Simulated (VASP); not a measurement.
# In2Ag: cell size against the level of theory, part 3 of 3

How close do the usual functionals, with and without dispersion, come to the cell of In2Ag? The start is a cell from a database of measured crystal structures.

VASP 6.6.1, plane waves and PAW; the level of theory is named at each step.

Still holding for the runs below: The k-mesh is coarse for a metal.

So far. Step 4 (Relaxation with PBE): It ends at 23.47 Å³/atom, +5.8 % from the start, with 0.01 GPa left. The conventional cell has a = 6.951 and c = 5.827 Å. Step 5 (Relaxation with r2SCAN): It ends at 22.54 Å³/atom, +1.7 % from the start, with -0.01 GPa left. The conventional cell has a = 6.864 and c = 5.742 Å.

## 6. Relaxation with PBEsol + D3(BJ)

This step: PBEsol with D3(BJ); plane waves and PAW (In_d, Ag) (VASP 6.6.1).

A dispersion term adds the long-range attraction that semilocal functionals lack. D3 with Becke-Johnson damping keeps a finite attraction at short range.

The input, INCAR:

```
SYSTEM = In2Ag
PREC = Accurate
ENCUT = 520
EDIFF = 1E-06
NELM = 100
ISMEAR = -1
SIGMA = 0.05
LREAL = .FALSE.
ALGO = Normal
GGA = PS
IVDW = 12
NBANDS = 45
LASPH = .TRUE.
LORBIT = 11
LWAVE = .FALSE.
LCHARG = .FALSE.
KPAR = 2
IBRION = 2
NSW = 60
ISIF = 3
EDIFFG = -0.01
```

The input, POSCAR:

```
In2Ag
1.0
   -3.4405000000      3.4405000000      2.8100000000
    3.4405000000     -3.4405000000      2.8100000000
    3.4405000000      3.4405000000     -2.8100000000
In Ag
4 2
Direct
    0.6563000000      0.1563000000      0.8126000000
    0.1563000000      0.3437000000      0.5000000000
    0.3437000000      0.8437000000      0.1874000000
    0.8437000000      0.6563000000      0.5000000000
    0.2500000000      0.2500000000      0.0000000000
    0.7500000000      0.7500000000      0.0000000000
```

The input, KPOINTS:

```
Automatic mesh
0
Gamma
5 5 5
0 0 0
```

The projector-augmented-wave data sets are In_d and Ag (PBE family, release 64).

Run with:

```
mpirun -np 2 vasp_std
```

Log:

```text
[banner, memory and clock lines left out]
running    2 mpi-ranks, on    1 nodes
[...]
[... a notice as in an earlier step ...]

 LDA part: xc-table for (Slater+PW92), standard interpolation
 POSCAR, INCAR and KPOINTS ok, starting setup
[...]
entering main loop
       N       E                     dE             d eps       ncg     rms          rms(c)
[... 13 cycles as in an earlier step ...]
   1 F= -.21426962E+02 E0= -.21416047E+02  d E =-.214270E+02
[... from here on, the cycles between the ionic steps are left out ...]
   2 F= -.21533732E+02 E0= -.21524505E+02  d E =-.106770E+00
   3 F= -.21546014E+02 E0= -.21536530E+02  d E =-.119051E+00
   4 F= -.21551394E+02 E0= -.21542428E+02  d E =-.538032E-02
   5 F= -.21552595E+02 E0= -.21543733E+02  d E =-.658185E-02
   6 F= -.21552599E+02 E0= -.21543738E+02  d E =-.658571E-02
   7 F= -.21552896E+02 E0= -.21544050E+02  d E =-.297065E-03
   8 F= -.21553009E+02 E0= -.21544179E+02  d E =-.409279E-03
   9 F= -.21553111E+02 E0= -.21544306E+02  d E =-.102564E-03
 trial-energy change:   -0.000103  1 .order   -0.000074   -0.000242    0.000093
 step:   1.1138(harm=  1.0026)  dis= 0.00097  next Energy=   -21.553120 (dE=-0.112E-03)
 reached required accuracy - stopping structural energy minimisation
```

The job ended after 2.5 min (2 MPI ranks of Intel Xeon 6975P-C (Granite Rapids), shared host; peak memory 0.64 GiB; 5 min of CPU time).

From OUTCAR (step 6):

```text
 Edisp (eV)   -2.69895

 Edisp (eV)   -2.70526

  Total       0.01051     0.01051     0.04618     0.00000     0.00000     0.00000
  in kB       0.13491     0.13491     0.59273     0.00000     0.00000     0.00000
  external pressure =        0.29 kB  Pullay stress =        0.00 kB

 POSITION                                       TOTAL-FORCE (eV/Angst)
 -----------------------------------------------------------------------------------
      1.03283      4.38128      0.00000         0.001828      0.001828     -0.000000
      2.31563      1.03283      0.00000        -0.001828      0.001828     -0.000000
      2.31563     -1.03283      2.78325        -0.001828     -0.001828      0.000000
      1.03283      2.31563      2.78325         0.001828     -0.001828     -0.000000
      0.00000      0.00000      1.39163        -0.000000     -0.000000      0.000000
      0.00000      0.00000      4.17488        -0.000000     -0.000000      0.000000
 -----------------------------------------------------------------------------------
    total drift:                               -0.000000      0.000000      0.000000

  FREE ENERGIE OF THE ION-ELECTRON SYSTEM (eV)
  ---------------------------------------------------
  free  energy   TOTEN  =       -21.5531111501 eV

  energy  without entropy=      -21.5355008877  energy(sigma->0) =      -21.54430602

[... 2 parts as in an earlier step ...]

[... 2 further parts left out ...]
[key lines of the parts left out:]
E-fermi :   8.8321
```

Dispersion corrections of this kind ignore metallic screening and tend to overbind metals.

It ends at 20.80 Å³/atom, -6.2 % from the start, with 0.03 GPa left. The conventional cell has a = 6.697 and c = 5.567 Å. Against plain PBEsol, the dispersion term moves a by -1.4 % and c by -1.9 %.

## 7. The cells as a table

This step: relaxed cells at several levels; plane waves and PAW (VASP 6.6.1).

This step runs nothing: it gathers the runs above.

Lengths are those of the conventional cell; cost is the wall time of each run, as given at its step, times its ranks, without the set-up around it. Results by level, by row:

```
          level  volume (Å³/atom)  change from the start (%)  a (Å)  c (Å)  cost (core minutes)
         PBEsol             21.84                       -1.5  6.795  5.675                  4.2
            LDA             21.06                         -5  6.716  5.603                  6.8
            PBE             23.47                        5.8  6.951  5.827                 4.47
         r2SCAN             22.54                        1.7  6.864  5.742                 13.6
PBEsol + D3(BJ)              20.8                       -6.2  6.697  5.567                 4.97
```

## 8. Summary of results

- volume, PBEsol: 21.84 Å³/atom
- volume, LDA: 21.06 Å³/atom
- volume, PBE: 23.47 Å³/atom
- volume, r2SCAN: 22.54 Å³/atom
- volume, PBEsol + D3(BJ): 20.80 Å³/atom

**Reading.** For In2Ag the levels give volumes between 20.80 Å³/atom (PBEsol + D3(BJ)) and 23.47 Å³/atom (PBE), a spread of 12.8 %, while the cost of the finished runs spans a factor of 3.2. Against the volume of the start, a cell from experiment, PBEsol comes nearest (-1.5 %) and PBEsol + D3(BJ) lies farthest (-6.2 %); thermal expansion is in that cell alone. Within 2 % of it: PBEsol and r2SCAN. The costs hold the number of ionic steps as well as the price of the functional. Against the listed lengths the levels give a from -2.7 % to +1.0 % and c from -1.0 % to +3.7 %. Adding D3(BJ) to PBEsol changes the volume by -4.7 % (a by -1.4 % and c by -1.9 %). Pairwise corrections of the D and TS kind ignore the screening in a metal, so they may overbind here. Within 0.02 Å all end in space group I4/mcm; the runs can't lower the symmetry of the start. The k-sampling is coarse for a metal, so the Fermi level, pressures and the shape of the cell carry errors. Each is a single relaxation on the plane waves of the start cell, so larger changes of volume carry a basis-set error that was not tested here. Zero-point and thermal expansion are not included.

[Lines on the potential files, build, host, timing and source positions are cut from VASP's logs without a mark.]

[Logs are printed without paths, hosts, clocks, repeated set-up lines and the standing remarks that a program may print on its own settings, such as how far it seeks lower states.]

[Hosts, paths, dates, database ids (printed as entryN), source tags and the programs' standing remarks are cut or masked in the printed files.]

[A measured line is paired with the nearest computed mode of its activity, which favours agreement.]

[In band tables of VASP the shares of atoms and orbitals are scaled to a sum of 1 inside the atoms' spheres.]
